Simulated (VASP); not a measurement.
# SrLiAlSb2 (P3m1) in VASP: notebook

Runs on SrLiAlSb2. Level: r2SCAN. Tasks: single point.

Program: VASP 6.6.1. These are calculated values, not measurements. Logs are shortened: lines on timing, memory, paths and dates and some standing lists are left out, and cuts for length are marked.

## (1) The cell of the first run

It takes space group P3m1 (No. 156, trigonal). Conventional cell: a = 4.600 Å, b = 4.600 Å, c = 7.596 Å, α = 90.00°, β = 90.00°, γ = 120.00°. Li (site symmetry 3m) has 4 Sb at 2.76 to 2.81 Å and 3 Al at 3.21 Å and 3 Sr at 3.71 Å within 3.8 Å. Sr (site symmetry 3m) has 6 Sb at 3.22 to 3.45 Å and 3 Li at 3.71 Å and 3 Al at 4.17 Å within 4.2 Å. Within 3.4 Å of Al (site symmetry 3m) lie 4 Sb at 2.56 to 2.84 Å and 3 Li at 3.21 Å. Within 3.4 Å of Sb (site symmetry 3m) lie 1 Al at 2.56 Å and 3 Li at 2.76 Å and 3 Sr at 3.22 Å. Within 3.7 Å of Sb (site symmetry 3m) lie 1 Li at 2.81 Å and 3 Al at 2.84 Å and 3 Sr at 3.45 Å.

## (2) Single point, r2SCAN

The input, POSCAR:

```
SrLiAlSb2
1.0
    4.6002060000      0.0000000000      0.0000000000
   -2.3001030000      3.9838950000      0.0000000000
    0.0000000000      0.0000000000      7.5963396600
Li Sr Al Sb
1 1 1 2
Direct
    0.6666666667      0.3333333333      0.3666610000
    0.3333333333      0.6666666667      0.0262290000
    0.0000000000      0.0000000000      0.6033170000
    0.0000000000      0.0000000000      0.2669130000
    0.6666666667      0.3333333333      0.7368800000
```

The input, INCAR.step1:

```
ALGO     = Normal         # electronic algorithm
EDIFF    = 1E-4           # SCF threshold, eV
ENCUT    = 520            # plane-wave cutoff, eV
GGA      = PE             # functional
ISMEAR   = -1             # smearing method
LASPH    = True           # aspherical terms in the spheres
LCHARG   = False          # write CHGCAR
LREAL    = False          # projectors in reciprocal space
LWAVE    = True           # write WAVECAR
NBANDS   = 21             # bands
NELM     = 100            # most SCF steps
PREC     = Accurate       # precision mode
SIGMA    = 0.02           # smearing width, eV
```

The input, INCAR.step2:

```
ALGO     = Normal         # electronic algorithm
EDIFF    = 1E-6           # SCF threshold, eV
ENCUT    = 520            # plane-wave cutoff, eV
ISIF     = 2              # what is computed and relaxed
ISMEAR   = -1             # smearing method
ISTART   = 1            
LASPH    = True           # aspherical terms in the spheres
LCHARG   = True           # write CHGCAR
LELF     = True           # ELF
LMIXTAU  = True         
LREAL    = False          # projectors in reciprocal space
LVHAR    = True         
LWAVE    = False          # write WAVECAR
METAGGA  = R2SCAN         # meta-GGA
NBANDS   = 21             # bands
NELM     = 100            # most SCF steps
PREC     = Accurate       # precision mode
SIGMA    = 0.02           # smearing width, eV
```

The input, KPOINTS:

```
k-points
0
Gamma
  6 6 4
```

Potentials or basis: VASP PAW PBE potentials, release 64 (Li_sv, Sr_sv, Al, Sb).

The run is started by

```bash
> cat potpaw_PBE.64/Li_sv/POTCAR potpaw_PBE.64/Sr_sv/POTCAR potpaw_PBE.64/Al/POTCAR potpaw_PBE.64/Sb/POTCAR > POTCAR
> cp INCAR.step1 INCAR
> mpirun -np 1 vasp_std > vasp.out
> cp INCAR.step2 INCAR
> mpirun -np 1 vasp_std > vasp.out
```

OUTCAR:

```text
EDIFF = 1E-6
   ENCUT = 520
   ISIF = 2
   ISMEAR = -1
   ISTART = 1
   LASPH = True
   LREAL = False
   METAGGA = R2SCAN
   NELM = 100
   PREC = Accurate

 ion  position               nearest neighbor table
   1  0.667  0.333  0.367-   4 2.76   4 2.76   4 2.76   5 2.81   2 3.71   2 3.71   2 3.71
   2  0.333  0.667  0.026-   4 3.22   4 3.22   4 3.22   5 3.45   5 3.45   5 3.45   1 3.71   1 3.71
                             1 3.71   3 4.17   3 4.17   3 4.17
   3  0.000  0.000  0.603-   4 2.56   5 2.84   5 2.84   5 2.84   2 4.17   2 4.17   2 4.17
   4  0.000  0.000  0.267-   3 2.56   1 2.76   1 2.76   1 2.76   2 3.22   2 3.22   2 3.22
   5  0.667  0.333  0.737-   1 2.81   3 2.84   3 2.84   3 2.84   2 3.45   2 3.45   2 3.45

  LATTYP: Found a hexagonal cell.
 ALAT       =     4.6002060000
 C/A-ratio  =     1.6513042372

  Lattice vectors:

 A1 = (   4.6002060000,   0.0000000000,   0.0000000000)
 A2 = (  -2.3001030000,   3.9838950000,   0.0000000000)
 A3 = (   0.0000000000,   0.0000000000,   7.5963396600)

Analysis of symmetry for initial positions (statically):
=====================================================================
 Subroutine PRICEL returns:
 Original cell was already a primitive cell.

 Routine SETGRP: Setting up the symmetry group for a
 hexagonal supercell.

 Subroutine GETGRP returns: Found  6 space group operations
 (whereof  6 operations were pure point group operations)
 out of a pool of 24 trial point group operations.

The static configuration has the point symmetry C_3v.

Analysis of symmetry for dynamics (positions and initial velocities):
=====================================================================
 Subroutine PRICEL returns:
 Original cell was already a primitive cell.

 Routine SETGRP: Setting up the symmetry group for a
 hexagonal supercell.

 Subroutine GETGRP returns: Found  6 space group operations
 (whereof  6 operations were pure point group operations)
 out of a pool of 24 trial point group operations.

The dynamic configuration has the point symmetry C_3v.

 Subroutine INISYM returns: Found  6 space group operations
 (whereof  6 operations are pure point group operations),
 and found     1 'primitive' translations

----------------------------------------------------------------------------------------

                                     Primitive cell

  volume of cell :     139.2161

[... 92 lines left out ...]
   NELM   =    100;   NELMIN=  2; NELMDL=  0     # of ELM steps
   EDIFF  = 0.1E-05   stopping-criterion for ELM
   LREAL  =      F    real-space projection
   EDIFFG = 0.1E-04   stopping-criterion for IOM
   NSW    =      0    number of steps for IOM
   IBRION =     -1    ionic relax: 0-MD 1-quasi-New 2-CG
   NFREE  =      0    steps in history (QN), initial steepest desc. (CG)
   ISIF   =      2    stress and relaxation
   ISYM   =      2    0-nonsym 1-usesym 2-fastsym
   POTIM  = 0.5000    time-step for ionic-motion
   TEBEG  =    0.0;   TEEND  =   0.0 temperature during run
   PSTRESS=    0.0 pullay stress
   NELECT =      26.0000    total number of electrons
   NUPDOWN=      -1.0000    fix difference up-down
   EMIN   =  10.00;   EMAX   =-10.00  energy-range for DOS
   EFERMI =   0.00;   METHOD = LEGACY
   ISMEAR =    -1;   SIGMA  =   0.02  broadening in eV -4-tet -1-fermi 0-gaus
   EFERMI_NEDOS =   21; number of points for ismear=-14 and -15
   IALGO  =     38    algorithm
   IMIX   =      4    mixing-type and parameters
     AMIX     =   0.40;   BMIX     =  1.00
     AMIX_MAG =   1.60;   BMIX_MAG =  1.00
  volume/ion in A,a.u.               =      27.84       187.90
  Fermi-wavevector in a.u.,A,eV,Ry     =   0.935771  1.768350 11.914170  0.875667
  Thomas-Fermi vector in A             =   2.062712
   LORBIT       =      0    0 simple, 1 ext, 2 COOP (PROOUT), +10 PAW based schemes
   METAGGA = R2SCAN    functional components
   LHFCALC =     F    Hartree Fock is set to
   AEXX    =    0.0000 exact exchange contribution
   IVDW    =     0    specifies the selected vdW correction
   LEPSILON=     F    determine dielectric tensor
   LRPA    =     F    only Hartree local field effects (RPA)
 non-spin polarized calculation
  energy-cutoff  :      520.00
  volume of cell :      139.22
 maximum number of plane-waves:      3781
 NGX is ok and might be reduce to    36
   NGX = 17   NGY = 17   NGZ = 29

 number of electron      25.9999995 magnetization

 Free energy of the ion-electron system (eV)
  ---------------------------------------------------
  ext. energy  EPLUGINS =         0.00000000
  ---------------------------------------------------
  free energy    TOTEN  =       -79.39334867 eV

  energy without entropy =      -79.39330182  energy(sigma->0) =      -79.39332525

 E-fermi :   4.4189     XC(G=0):  -9.1332

 val. band max:        4.3215414265   @ k =   0.0000   0.0000   0.0000
 cond. band min:       4.5022192726   @ k =   0.0000   0.0000   0.0000
 fundamental gap:      0.1806778460
 Fermi energy:         4.4188863184

 k-point     1 :       0.0000    0.0000    0.0000
  band No.  band energies     occupation
      1     -43.1155      2.00000
      2     -32.5152      2.00000
      3     -13.9781      2.00000
      4     -13.9029      2.00000
      5     -13.9029      2.00000
      6      -6.4332      2.00000
[... 565 lines left out ...]
     20       9.4786      0.00000
     21      10.1556      0.00000

------------------------ aborting loop because EDIFF is reached ----------------------------------------

  FORCE on cell =-STRESS in cart. coord.  units (eV):
  Direction    XX          YY          ZZ          XY          YZ          ZX
  --------------------------------------------------------------------------------------
  -------------------------------------------------------------------------------------
  Total       -0.1965314     -0.1965314      2.2948815      0.0000000      0.0000000      0.0000000
  in kB       -2.2617935     -2.2617932     26.4107846      0.0000000      0.0000000      0.0000000
  external PRESSURE =       7.2957327 kB  Pullay stress =       0.0000000 kB

 VOLUME and BASIS-vectors are now :
 -----------------------------------------------------------------------------
  energy-cutoff  :      520.00
  volume of cell :      139.22
      direct lattice vectors                 reciprocal lattice vectors
     4.600206000  0.000000000  0.000000000     0.217381569  0.125505316  0.000000000
    -2.300103000  3.983895000  0.000000000     0.000000000  0.251010632  0.000000000
     0.000000000  0.000000000  7.596339660     0.000000000  0.000000000  0.131642349

 POSITION                                       TOTAL-FORCE (eV/Angst)
 -----------------------------------------------------------------------------------
      2.30010      1.32796      2.78528         0.000000      0.000000     -0.106978
     -0.00000      2.65593      0.19924        -0.000000      0.000000     -0.081916
      0.00000      0.00000      4.58300         0.000000      0.000000      0.258471
      0.00000      0.00000      2.02756         0.000000     -0.000000     -0.194777
      2.30010      1.32796      5.59759        -0.000000      0.000000      0.125199
 -----------------------------------------------------------------------------------
    total drift:                                0.000001     -0.000001     -0.078732

  FREE ENERGIE OF THE ION-ELECTRON SYSTEM (eV)
  ---------------------------------------------------
  free  energy   TOTEN  =       -79.3933486710 eV

  energy  without entropy=      -79.3933018225  energy(sigma->0) =      -79.39332525
```

OUTCAR.step1:

```text
EDIFF = 1E-4
   ENCUT = 520
   GGA = PE
   ISMEAR = -1
   LASPH = True
   LREAL = False
[... 806 lines left out ...]
      0.00000      0.00000      4.58300         0.000000      0.000000      0.363620
      0.00000      0.00000      2.02756         0.000000      0.000000     -0.358658
      2.30010      1.32796      5.59759         0.000000     -0.000000      0.163043
 -----------------------------------------------------------------------------------
    total drift:                                0.000000     -0.000001      0.001718

  FREE ENERGIE OF THE ION-ELECTRON SYSTEM (eV)
  ---------------------------------------------------
  free  energy   TOTEN  =       -18.5938199181 eV

  energy  without entropy=      -18.5934253691  energy(sigma->0) =      -18.59362264
```

OSZICAR.step1:

```text
N       E                     dE             d eps       ncg     rms          rms(c)
DAV:   1     0.136334151428E+03    0.13633E+03   -0.10579E+04  1008   0.107E+03
DAV:   2    -0.443581801117E+01   -0.14077E+03   -0.13726E+03  1189   0.232E+02
DAV:   3    -0.181153996489E+02   -0.13680E+02   -0.13605E+02  1718   0.559E+01
DAV:   4    -0.190860843364E+02   -0.97068E+00   -0.96546E+00  1568   0.145E+01
DAV:   5    -0.191670193732E+02   -0.80935E-01   -0.80931E-01  1472   0.305E+00    0.166E+01
DAV:   6    -0.187039224750E+02    0.46310E+00   -0.59291E-01  1281   0.396E+00    0.973E+00
DAV:   7    -0.185969423768E+02    0.10698E+00   -0.10764E+00  1298   0.473E+00    0.114E+00
DAV:   8    -0.185945773279E+02    0.23650E-02   -0.16300E-01  1206   0.175E+00    0.114E+00
DAV:   9    -0.185969543625E+02   -0.23770E-02   -0.70943E-03  1360   0.433E-01    0.587E-01
DAV:  10    -0.185941180252E+02    0.28363E-02   -0.23704E-02  1153   0.539E-01    0.824E-01
DAV:  11    -0.185939042828E+02    0.21374E-03   -0.19844E-03  1302   0.206E-01    0.377E-01
DAV:  12    -0.185938199181E+02    0.84365E-04   -0.80171E-05   804   0.472E-02
   1 F= -.18593820E+02 E0= -.18593623E+02  d E =-.394549E-03
```

Run time: 4.4 min. Hardware: 1 thread of Oxide Virtual Turin-like, shared host; peak memory 0.3 GiB.

What came out:

* Free energy: -79.3933 eV
* Largest force: 0.258 eV/Å
* Band gap on the k mesh: 0.18 eV

Forces in eV/Å, atoms in the order of the input:
```
Li   0.000  0.000 -0.107
Sr   0.000  0.000 -0.082
Al   0.000  0.000  0.258
Sb   0.000  0.000 -0.195
Sb   0.000  0.000  0.125
```

Caveat: the cutoff is under 1.25 times the usual one of these potentials, so pressure, stress and relaxed cells hold a basis-set (Pulay) error; semilocal functionals underestimate gaps, and a narrow one can read as zero; the PAW data sets were made with another functional, which shifts forces and pressure a little; spin-orbit coupling is left out, which moves the levels of the heavy elements. A k mesh can miss the band edges.

## (3) Single point, r2SCAN

This run uses another cell than the first one, of 28.27 Å³/atom.

Changes to POSCAR since step 2:

```diff
@@ -4,3 +4,3 @@
    -2.3001030000      3.9838950000      0.0000000000
-    0.0000000000      0.0000000000      7.5963396600
+    0.0000000000      0.0000000000      7.7138088300
 Li Sr Al Sb
```

The input, INCAR.step1:

```
SYSTEM = SrLiAlSb2
ALGO = Normal ; EDIFF = 1E-4
ENCUT = 520 ; GGA = PE
ISMEAR = -1 ; LASPH = .TRUE.
LCHARG = .FALSE. ; LREAL = .FALSE.
LWAVE = .TRUE. ; NBANDS = 21
NELM = 80 ; PREC = Accurate
SIGMA = 0.02
```

The input, INCAR.step2:

```
SYSTEM = SrLiAlSb2
ALGO = Normal ; EDIFF = 1E-7
ENCUT = 520 ; ISIF = 2
ISMEAR = -1 ; ISTART = 1
LASPH = .TRUE. ; LCHARG = .FALSE.
LMIXTAU = .TRUE. ; LREAL = .FALSE.
LWAVE = .FALSE. ; METAGGA = R2SCAN
NBANDS = 21 ; NELM = 80
PREC = Accurate ; SIGMA = 0.02
```

The input, KPOINTS:

```
k-points
0
G
  6 6 4
  0 0 0
```

Potentials or basis: VASP PAW PBE potentials, release 64 (Li_sv, Sr_sv, Al, Sb).

The run is started by

```bash
> cat potpaw_PBE.64/Li_sv/POTCAR potpaw_PBE.64/Sr_sv/POTCAR potpaw_PBE.64/Al/POTCAR potpaw_PBE.64/Sb/POTCAR > POTCAR
> cp INCAR.step1 INCAR
> mpirun -np 1 vasp_std > vasp.out
> cp INCAR.step2 INCAR
> mpirun -np 1 vasp_std > vasp.out
```

Run time: 5 min. Hardware: 1 thread of Oxide Virtual Turin-like, shared host; peak memory 0.31 GiB.

It converged, with:

| Quantity | Value |
| --- | --- |
| Free energy | -79.4171 eV |
| Largest force | 0.032 eV/Å |
| Band gap on the k mesh | 0.14 eV |

Forces in eV/Å, atoms in the order of the input:
```
Li   0.000  0.000 -0.031
Sr   0.000  0.000 -0.024
Al   0.000  0.000  0.032
Sb   0.000  0.000 -0.002
Sb   0.000  0.000  0.025
```

Levels at points of the mesh, in eV from the valence-band top:
| k point | band 10 | band 11 | band 12 | band 13 | band 14 | band 15 | band 16 | band 17 |
| --- | --- | --- | --- | --- | --- | --- | --- | --- |
| (0.00, 0.00, 0.00) | -1.67 | -0.51 | 0.00 | 0.00 | 0.14 | 2.17 | 2.23 | 2.23 |
| (0.50, 0.00, 0.00) | -2.55 | -2.48 | -2.14 | -0.93 | 0.56 | 2.41 | 3.30 | 4.02 |
| (0.00, 0.00, 0.50) | -1.50 | -1.50 | -0.46 | -0.46 | 0.43 | 2.41 | 2.41 | 3.16 |
| (0.50, 0.00, 0.50) | -2.62 | -2.44 | -1.27 | -0.74 | 0.77 | 1.35 | 2.07 | 3.30 |

Caveat: the cutoff is under 1.25 times the usual one of these potentials, so pressure, stress and relaxed cells hold a basis-set (Pulay) error; semilocal functionals underestimate gaps, and a narrow one can read as zero; the PAW data sets were made with another functional, which shifts forces and pressure a little; spin-orbit coupling is left out, which moves the levels of the heavy elements. A k mesh can miss the band edges.
